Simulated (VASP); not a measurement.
# Ta5Si3N (P6_3/mcm) in VASP: further runs

The runs below take Ta5Si3N through single point, with PBEsol.

Program: VASP 6.6.1. These are calculated values, not measurements. Logs are shortened: lines on timing, memory, paths and dates and some standing lists are left out, and cuts for length are marked.

## Step 1: The cell of the first run

Symmetry: P6_3/mcm, No. 193, hexagonal system. Conventional cell: a = 7.349 Å, b = 7.349 Å, c = 5.284 Å, α = 90.00°, β = 90.00°, γ = 120.00°. Within 2.9 Å of Ta (site symmetry m2m) lie 2 N at 2.18 Å and 3 Si at 2.59 to 2.64 Å. Ta (site symmetry 32) has 6 Si at 2.59 Å and 8 Ta at 2.64 to 3.17 Å within 3.4 Å. Within 3.4 Å of Si (site symmetry m2m) lie 9 Ta at 2.59 to 2.92 Å and 2 Si at 2.99 Å and 2 N at 3.26 Å. N (site symmetry -3m) has 6 Ta at 2.18 Å and 2 N at 2.64 Å within 2.9 Å.

## Step 2: Single point, PBEsol (volume scaled by 0.97, then relaxed in part)

INCAR reads:

```
SYSTEM = Ta5Si3N
ALGO = Normal
EDIFF = 1E-6
ENCUT = 520
GGA = PS
ISIF = 2
ISMEAR = 0
LASPH = .True.
LCHARG = .False.
LREAL = Auto
LWAVE = .False.
NBANDS = 87
NELM = 80
PREC = Accurate
SIGMA = 0.1
```

KPOINTS reads:

```
k-points
0
Gamma
  6 6 8
  0 0 0
```

POSCAR reads:

```
Ta5Si3N
1.0
    7.3493800457      0.0000000000      0.0000000000
   -3.6746900228      6.3647498216      0.0000000000
    0.0000000000      0.0000000000      5.2838283857
Ta Si N
10 6 2
Direct
    0.0000000000      0.7642823296      0.2500000000
    0.0000000000      0.2357176704      0.7500000000
    0.2357176704      0.2357176704      0.2500000000
    0.7642823296      0.7642823296      0.7500000000
    0.7642823296      0.0000000000      0.2500000000
    0.2357176704      0.0000000000      0.7500000000
    0.6666666667      0.3333333333      0.0000000000
    0.3333333333      0.6666666667      0.0000000000
    0.3333333333      0.6666666667      0.5000000000
    0.6666666667      0.3333333333      0.5000000000
    0.0000000000      0.4053398634      0.2500000000
    0.0000000000      0.5946601366      0.7500000000
    0.5946601366      0.5946601366      0.2500000000
    0.4053398634      0.4053398634      0.7500000000
    0.4053398634      0.0000000000      0.2500000000
    0.5946601366      0.0000000000      0.7500000000
    0.0000000000      0.0000000000      0.0000000000
    0.0000000000      0.0000000000      0.5000000000
```

Potentials or basis: VASP PAW PBE potentials, release 64 (Ta_pv, Si, N).

Launch:

```console
> cat potpaw_PBE.64/Ta_pv/POTCAR potpaw_PBE.64/Si/POTCAR potpaw_PBE.64/N/POTCAR > POTCAR
> mpirun -np 1 vasp_std > vasp.out
```

OUTCAR:

```text
SYSTEM = Ta5Si3N
   EDIFF = 1E-6
   ENCUT = 520
   GGA = PS
   ISIF = 2
   ISMEAR = 0
   LASPH = .True.
   LREAL = Auto
   NELM = 80
   PREC = Accurate

 ion  position               nearest neighbor table
   1  0.000  0.764  0.250-  17 2.18  18 2.18  15 2.59  13 2.59  11 2.64  12 2.92  12 2.92   3 3.00
                             5 3.00   6 3.16   6 3.16   4 3.16   4 3.16   9 3.17   8 3.17  10 3.17
   2  0.000  0.236  0.750-  17 2.18  18 2.18  16 2.59  14 2.59  12 2.64  11 2.92  11 2.92   4 3.00
                             6 3.00   5 3.16   5 3.16   3 3.16   3 3.16  10 3.17   7 3.17   8 3.17
   3  0.236  0.236  0.250-  17 2.18  18 2.18  15 2.59  11 2.59  13 2.64  14 2.92  14 2.92   1 3.00
                             5 3.00   6 3.16   6 3.16   2 3.16   2 3.16   9 3.17   8 3.17  10 3.17
   4  0.764  0.764  0.750-  17 2.18  18 2.18  16 2.59  12 2.59  14 2.64  13 2.92  13 2.92   2 3.00
                             6 3.00   5 3.16   5 3.16   1 3.16   1 3.16  10 3.17   7 3.17   8 3.17
   5  0.764  0.000  0.250-  17 2.18  18 2.18  13 2.59  11 2.59  15 2.64  16 2.92  16 2.92   1 3.00
                             3 3.00   4 3.16   4 3.16   2 3.16   2 3.16  10 3.17   7 3.17   8 3.17
   6  0.236  0.000  0.750-  17 2.18  18 2.18  14 2.59  12 2.59  16 2.64  15 2.92  15 2.92   2 3.00
                             4 3.00   3 3.16   3 3.16   1 3.16   1 3.16   9 3.17   8 3.17  10 3.17
   7  0.667  0.333  0.000-  16 2.59  11 2.59  15 2.59  12 2.59  13 2.59  14 2.59  10 2.64  10 2.64
                             5 3.17   2 3.17   1 3.17   6 3.17   4 3.17   3 3.17
   8  0.333  0.667  0.000-  15 2.59  12 2.59  16 2.59  11 2.59  14 2.59  13 2.59   9 2.64   9 2.64
                             6 3.17   1 3.17   2 3.17   5 3.17   3 3.17   4 3.17
   9  0.333  0.667  0.500-  15 2.59  12 2.59  16 2.59  11 2.59  14 2.59  13 2.59   8 2.64   8 2.64
                             6 3.17   1 3.17   2 3.17   5 3.17   3 3.17   4 3.17
  10  0.667  0.333  0.500-  16 2.59  11 2.59  15 2.59  12 2.59  13 2.59  14 2.59   7 2.64   7 2.64
                             5 3.17   2 3.17   1 3.17   6 3.17   4 3.17   3 3.17
  11  0.000  0.405  0.250-   5 2.59   3 2.59   7 2.59  10 2.59   9 2.59   8 2.59   1 2.64   2 2.92
                             2 2.92  12 2.99  12 2.99
  12  0.000  0.595  0.750-   6 2.59   4 2.59   8 2.59   9 2.59   7 2.59  10 2.59   2 2.64   1 2.92
                             1 2.92  11 2.99  11 2.99
  13  0.595  0.595  0.250-   5 2.59   1 2.59   7 2.59  10 2.59   9 2.59   8 2.59   3 2.64   4 2.92
                             4 2.92  14 2.99  14 2.99
  14  0.405  0.405  0.750-   6 2.59   2 2.59   8 2.59   9 2.59   7 2.59  10 2.59   4 2.64   3 2.92
                             3 2.92  13 2.99  13 2.99
  15  0.405  0.000  0.250-   3 2.59   1 2.59   8 2.59   9 2.59   7 2.59  10 2.59   5 2.64   6 2.92
                             6 2.92  16 2.99  16 2.99
  16  0.595  0.000  0.750-   4 2.59   2 2.59   7 2.59  10 2.59   9 2.59   8 2.59   6 2.64   5 2.92
                             5 2.92  15 2.99  15 2.99
  17  0.000  0.000  0.000-   1 2.18   2 2.18   3 2.18   4 2.18   5 2.18   6 2.18
  18  0.000  0.000  0.500-   1 2.18   2 2.18   3 2.18   4 2.18   5 2.18   6 2.18

  LATTYP: Found a hexagonal cell.
 ALAT       =     7.3493800457
 C/A-ratio  =     0.7189488573

  Lattice vectors:

 A1 = (   7.3493800457,   0.0000000000,   0.0000000000)
 A2 = (  -3.6746900228,   6.3647498216,   0.0000000000)
 A3 = (   0.0000000000,   0.0000000000,   5.2838283857)

Analysis of symmetry for initial positions (statically):
=====================================================================
 Subroutine PRICEL returns:
 Original cell was already a primitive cell.

 Routine SETGRP: Setting up the symmetry group for a
 hexagonal supercell.

 Subroutine GETGRP returns: Found 24 space group operations
 (whereof 12 operations were pure point group operations)
 out of a pool of 24 trial point group operations.

The static configuration has the point symmetry D_3d.
 The point group associated with its full space group is D_6h.

Analysis of symmetry for dynamics (positions and initial velocities):
=====================================================================
 Subroutine PRICEL returns:
 Original cell was already a primitive cell.

 Routine SETGRP: Setting up the symmetry group for a
 hexagonal supercell.

 Subroutine GETGRP returns: Found 24 space group operations
 (whereof 12 operations were pure point group operations)
 out of a pool of 24 trial point group operations.

The dynamic configuration has the point symmetry D_3d.
 The point group associated with its full space group is D_6h.

 Subroutine INISYM returns: Found 24 space group operations
 (whereof 12 operations are pure point group operations),
 and found     1 'primitive' translations

----------------------------------------------------------------------------------------

                                     Primitive cell

  volume of cell :     247.1615

  direct lattice vectors                    reciprocal lattice vectors
     7.349380046  0.000000000  0.000000000     0.136065899  0.078557683  0.000000000
    -3.674690023  6.364749822  0.000000000     0.000000000  0.157115366  0.000000000
     0.000000000  0.000000000  5.283828386     0.000000000  0.000000000  0.189256714

  length of vectors
     7.349380046  7.349380046  5.283828386     0.157115366  0.157115366  0.189256714

  position of ions in fractional coordinates (direct lattice)
     0.000000000  0.764282330  0.250000000
     0.000000000  0.235717670  0.750000000
     0.235717670  0.235717670  0.250000000
     0.764282330  0.764282330  0.750000000
     0.764282330  0.000000000  0.250000000
     0.235717670  0.000000000  0.750000000
[... 10 lines left out ...]
     0.000000000  0.000000000  0.000000000
     0.000000000  0.000000000  0.500000000

  ion indices of the primitive-cell ions
   primitive index   ion index
                 1           1
                 2           2
                 3           3
                 4           4
                 5           5
                 6           6
[... 10 lines left out ...]
                17          17
                18          18

----------------------------------------------------------------------------------------

 KPOINTS: k-points

Automatic generation of k-mesh.
 Grid dimensions read from file:
 generate k-points for:    6    6    8

 Generating k-lattice:

  Cartesian coordinates                     Fractional coordinates (reciprocal lattice)
     0.022677650  0.013092947  0.000000000     0.166666667  0.000000000  0.000000000
     0.000000000  0.026185894  0.000000000     0.000000000  0.166666667  0.000000000
     0.000000000  0.000000000  0.023657089     0.000000000  0.000000000  0.125000000

  Length of vectors
     0.026185894  0.026185894  0.023657089

  Shift w.r.t. Gamma in fractional coordinates (k-lattice)
     0.000000000  0.000000000  0.000000000

 Subroutine IBZKPT returns following result:
 ===========================================

 Found     35 irreducible k-points:

 Following reciprocal coordinates:
            Coordinates               Weight
  0.000000  0.000000  0.000000      1.000000
  0.166667  0.000000  0.000000      6.000000
  0.333333  0.000000  0.000000      6.000000
  0.500000  0.000000  0.000000      3.000000
  0.166667  0.166667  0.000000      6.000000
  0.333333  0.166667  0.000000     12.000000
[... 16 lines left out ...]
  0.166667  0.000000  0.375000     12.000000
  0.333333  0.000000  0.375000     12.000000
 [... further k-points ...]
   k-points           NKPTS =     35   k-points in BZ     NKDIM =     35   number of bands    NBANDS=     87
   number of dos      NEDOS =    301   number of ions     NIONS =     18
   total plane-waves  NPLWV = 125440
   dimension x,y,z NGX =    56 NGY =   56 NGZ =   40
   dimension x,y,z NGXF=   112 NGYF=  112 NGZF=   80
   ions per type =              10   6   2
   NGX,Y,Z   is equivalent  to a cutoff of  12.67, 12.67, 12.59 a.u.
   NGXF,Y,Z  is equivalent  to a cutoff of  25.33, 25.33, 25.17 a.u.
 SYSTEM =  Ta5Si3N
   PREC   = accura    normal or accurate (medium, high low for compatibility)
   ISTART =      0    job   : 0-new  1-cont  2-samecut
   ICHARG =      2    charge: 1-file 2-atom 10-const
   ISPIN  =      1    spin polarized calculation?
   LNONCOLLINEAR =      F non collinear calculations
   LSORBIT =      F    spin-orbit coupling
   LASPH  =      T    aspherical Exc in radial PAW
   ENCUT  =  520.0 eV  38.22 Ry    6.18 a.u.  13.66 13.66  9.82*2*pi/ulx,y,z
   NELM   =     80;   NELMIN=  2; NELMDL= -5     # of ELM steps
   EDIFF  = 0.1E-05   stopping-criterion for ELM
   LREAL  =      T    real-space projection
   EDIFFG = 0.1E-04   stopping-criterion for IOM
   NSW    =      0    number of steps for IOM
   IBRION =     -1    ionic relax: 0-MD 1-quasi-New 2-CG
   NFREE  =      0    steps in history (QN), initial steepest desc. (CG)
   ISIF   =      2    stress and relaxation
   ISYM   =      2    0-nonsym 1-usesym 2-fastsym
   POTIM  = 0.5000    time-step for ionic-motion
   TEBEG  =    0.0;   TEEND  =   0.0 temperature during run
   PSTRESS=    0.0 pullay stress
   NELECT =     144.0000    total number of electrons
   NUPDOWN=      -1.0000    fix difference up-down
   EMIN   =  10.00;   EMAX   =-10.00  energy-range for DOS
   EFERMI =   0.00;   METHOD = LEGACY
   ISMEAR =     0;   SIGMA  =   0.10  broadening in eV -4-tet -1-fermi 0-gaus
   EFERMI_NEDOS =   21; number of points for ismear=-14 and -15
   IALGO  =     38    algorithm
   IMIX   =      4    mixing-type and parameters
     AMIX     =   0.40;   BMIX     =  1.00
     AMIX_MAG =   1.60;   BMIX_MAG =  1.00
  volume/ion in A,a.u.               =      13.73        92.66
  Fermi-wavevector in a.u.,A,eV,Ry     =   1.367316  2.583852 25.436796  1.869552
  Thomas-Fermi vector in A             =   2.493379
   LORBIT       =      0    0 simple, 1 ext, 2 COOP (PROOUT), +10 PAW based schemes
   GGA     = PS    functional components
   LHFCALC =     F    Hartree Fock is set to
   AEXX    =    0.0000 exact exchange contribution
   IVDW    =     0    specifies the selected vdW correction
   LEPSILON=     F    determine dielectric tensor
   LRPA    =     F    only Hartree local field effects (RPA)
 non-spin polarized calculation
 Gauss-broadening in eV      SIGMA  =   0.10
  energy-cutoff  :      520.00
  volume of cell :      247.16
 maximum number of plane-waves:      6698
 NGX is ok and might be reduce to    56
   NGX = 27   NGY = 27   NGZ = 19

 number of electron     143.9999989 magnetization

 Free energy of the ion-electron system (eV)
  ---------------------------------------------------
  ext. energy  EPLUGINS =         0.00000000
  ---------------------------------------------------
  free energy    TOTEN  =      -191.12025868 eV

  energy without entropy =     -191.09033605  energy(sigma->0) =     -191.10529737

 E-fermi :   8.8840     XC(G=0): -12.8865

 val. band max:        8.8509001503   @ k =   0.3333   0.3333   0.3750
 cond. band min:       8.8898795496   @ k =   0.3333   0.1667   0.3750
 fundamental gap:      0.0389793993
 Fermi energy:         8.8839935355

 k-point     1 :       0.0000    0.0000    0.0000
  band No.  band energies     occupation
      1     -26.5191      2.00000
      2     -26.4280      2.00000
      3     -26.3964      2.00000
      4     -26.2297      2.00000
      5     -26.2297      2.00000
      6     -26.1991      2.00000
[... 76 lines left out ...]
     83      11.4854      0.00000
     84      11.5691      0.00000

 k-point     2 :       0.1667    0.0000    0.0000
  band No.  band energies     occupation
      1     -26.5224      2.00000
      2     -26.4300      2.00000
      3     -26.3893      2.00000
      4     -26.2310      2.00000
      5     -26.2291      2.00000
      6     -26.2249      2.00000
[... 1908 lines left out ...]
      1     -26.5028      2.00000
      2     -26.4715      2.00000
      3     -26.2743      2.00000
      4     -26.2702      2.00000
      5     -26.2331      2.00000
      6     -26.2309      2.00000
[... 76 lines left out ...]
     83      10.7408      0.00000
     84      11.1518      0.00000

 [... further k-points ...]

 [bands above 84 left out]

------------------------ aborting loop because EDIFF is reached ----------------------------------------

  FORCE on cell =-STRESS in cart. coord.  units (eV):
  Direction    XX          YY          ZZ          XY          YZ          ZX
  --------------------------------------------------------------------------------------
  -------------------------------------------------------------------------------------
  Total       12.8320834     12.8320834     12.8063964      0.0000000      0.0000000     -0.0000000
  in kB       83.1815500     83.1815500     83.0150390      0.0000000      0.0000000     -0.0000000
  external PRESSURE =      83.1260463 kB  Pullay stress =       0.0000000 kB

 VOLUME and BASIS-vectors are now :
 -----------------------------------------------------------------------------
  energy-cutoff  :      520.00
  volume of cell :      247.16
      direct lattice vectors                 reciprocal lattice vectors
     7.349380046  0.000000000  0.000000000     0.136065899  0.078557683  0.000000000
    -3.674690023  6.364749822  0.000000000     0.000000000  0.157115366  0.000000000
     0.000000000  0.000000000  5.283828386     0.000000000  0.000000000  0.189256714

 POSITION                                       TOTAL-FORCE (eV/Angst)
 -----------------------------------------------------------------------------------
     -2.80850      4.86447      1.32096         0.014089     -0.024404     -0.000000
     -0.86619      1.50028      3.96287        -0.014089      0.024404      0.000000
      0.86619      1.50028      1.32096         0.014089      0.024404      0.000000
      2.80850      4.86447      3.96287        -0.014089     -0.024404      0.000000
      5.61700      0.00000      1.32096        -0.028179     -0.000000     -0.000000
      1.73238      0.00000      3.96287         0.028179     -0.000000      0.000000
[... 10 lines left out ...]
      0.00000      0.00000      0.00000        -0.000000     -0.000000      0.000000
      0.00000      0.00000      2.64191        -0.000000     -0.000000      0.000000
 -----------------------------------------------------------------------------------
    total drift:                                0.000000     -0.000000      0.000000

  FREE ENERGIE OF THE ION-ELECTRON SYSTEM (eV)
  ---------------------------------------------------
  free  energy   TOTEN  =      -191.1202586791 eV

  energy  without entropy=     -191.0903360533  energy(sigma->0) =     -191.10529737
```

It took 33 min on 1 thread of Intel Xeon Platinum 8259CL at 2.50GHz (Skylake/Cascade Lake), shared host; peak memory 0.64 GiB.

Results:

```yaml
Free_energy: -191.1203 eV
Pressure: 8.3 GPa
Largest_force: 0.028 eV/Å
Band_gap_on_the_k_mesh: zero (band 72 reaches 10.00 eV, above the bottom of band 73 at 8.17 eV)
```

Forces in eV/Å, atoms in the order of the input:
```
Ta   0.014 -0.024  0.000
Ta  -0.014  0.024  0.000
Ta   0.014  0.024  0.000
Ta  -0.014 -0.024  0.000
Ta  -0.028  0.000  0.000
Ta   0.028  0.000  0.000
Ta   0.000  0.000  0.000
Ta   0.000  0.000  0.000
Ta   0.000  0.000  0.000
Ta   0.000  0.000  0.000
Si   0.000  0.000  0.000
Si   0.000  0.000  0.000
Si   0.000  0.000  0.000
Si   0.000  0.000  0.000
Si   0.000  0.000  0.000
Si   0.000  0.000  0.000
N    0.000  0.000  0.000
N    0.000  0.000  0.000
```

Levels at points of the mesh, in eV from the Fermi level:
```
           k point  band 69  band 70  band 71  band 72  band 73  band 74  band 75  band 76
(0.00, 0.00, 0.00)    -0.90    -0.90    -0.40     1.12     1.12     1.27     1.32     1.32
(0.50, 0.00, 0.00)    -1.61    -0.84    -0.37    -0.34     0.16     0.36     0.51     0.92
(0.00, 0.00, 0.50)    -0.24    -0.24    -0.24    -0.24     0.07     0.07     0.90     0.90
(0.50, 0.00, 0.50)    -0.65    -0.65    -0.54    -0.54    -0.04    -0.04     0.34     0.34
```

Caveat: the PAW data sets were made with another functional, which shifts forces and pressure a little; spin-orbit coupling is left out, which moves the levels of the heavy elements.

(Continued in part 2 of 2.)
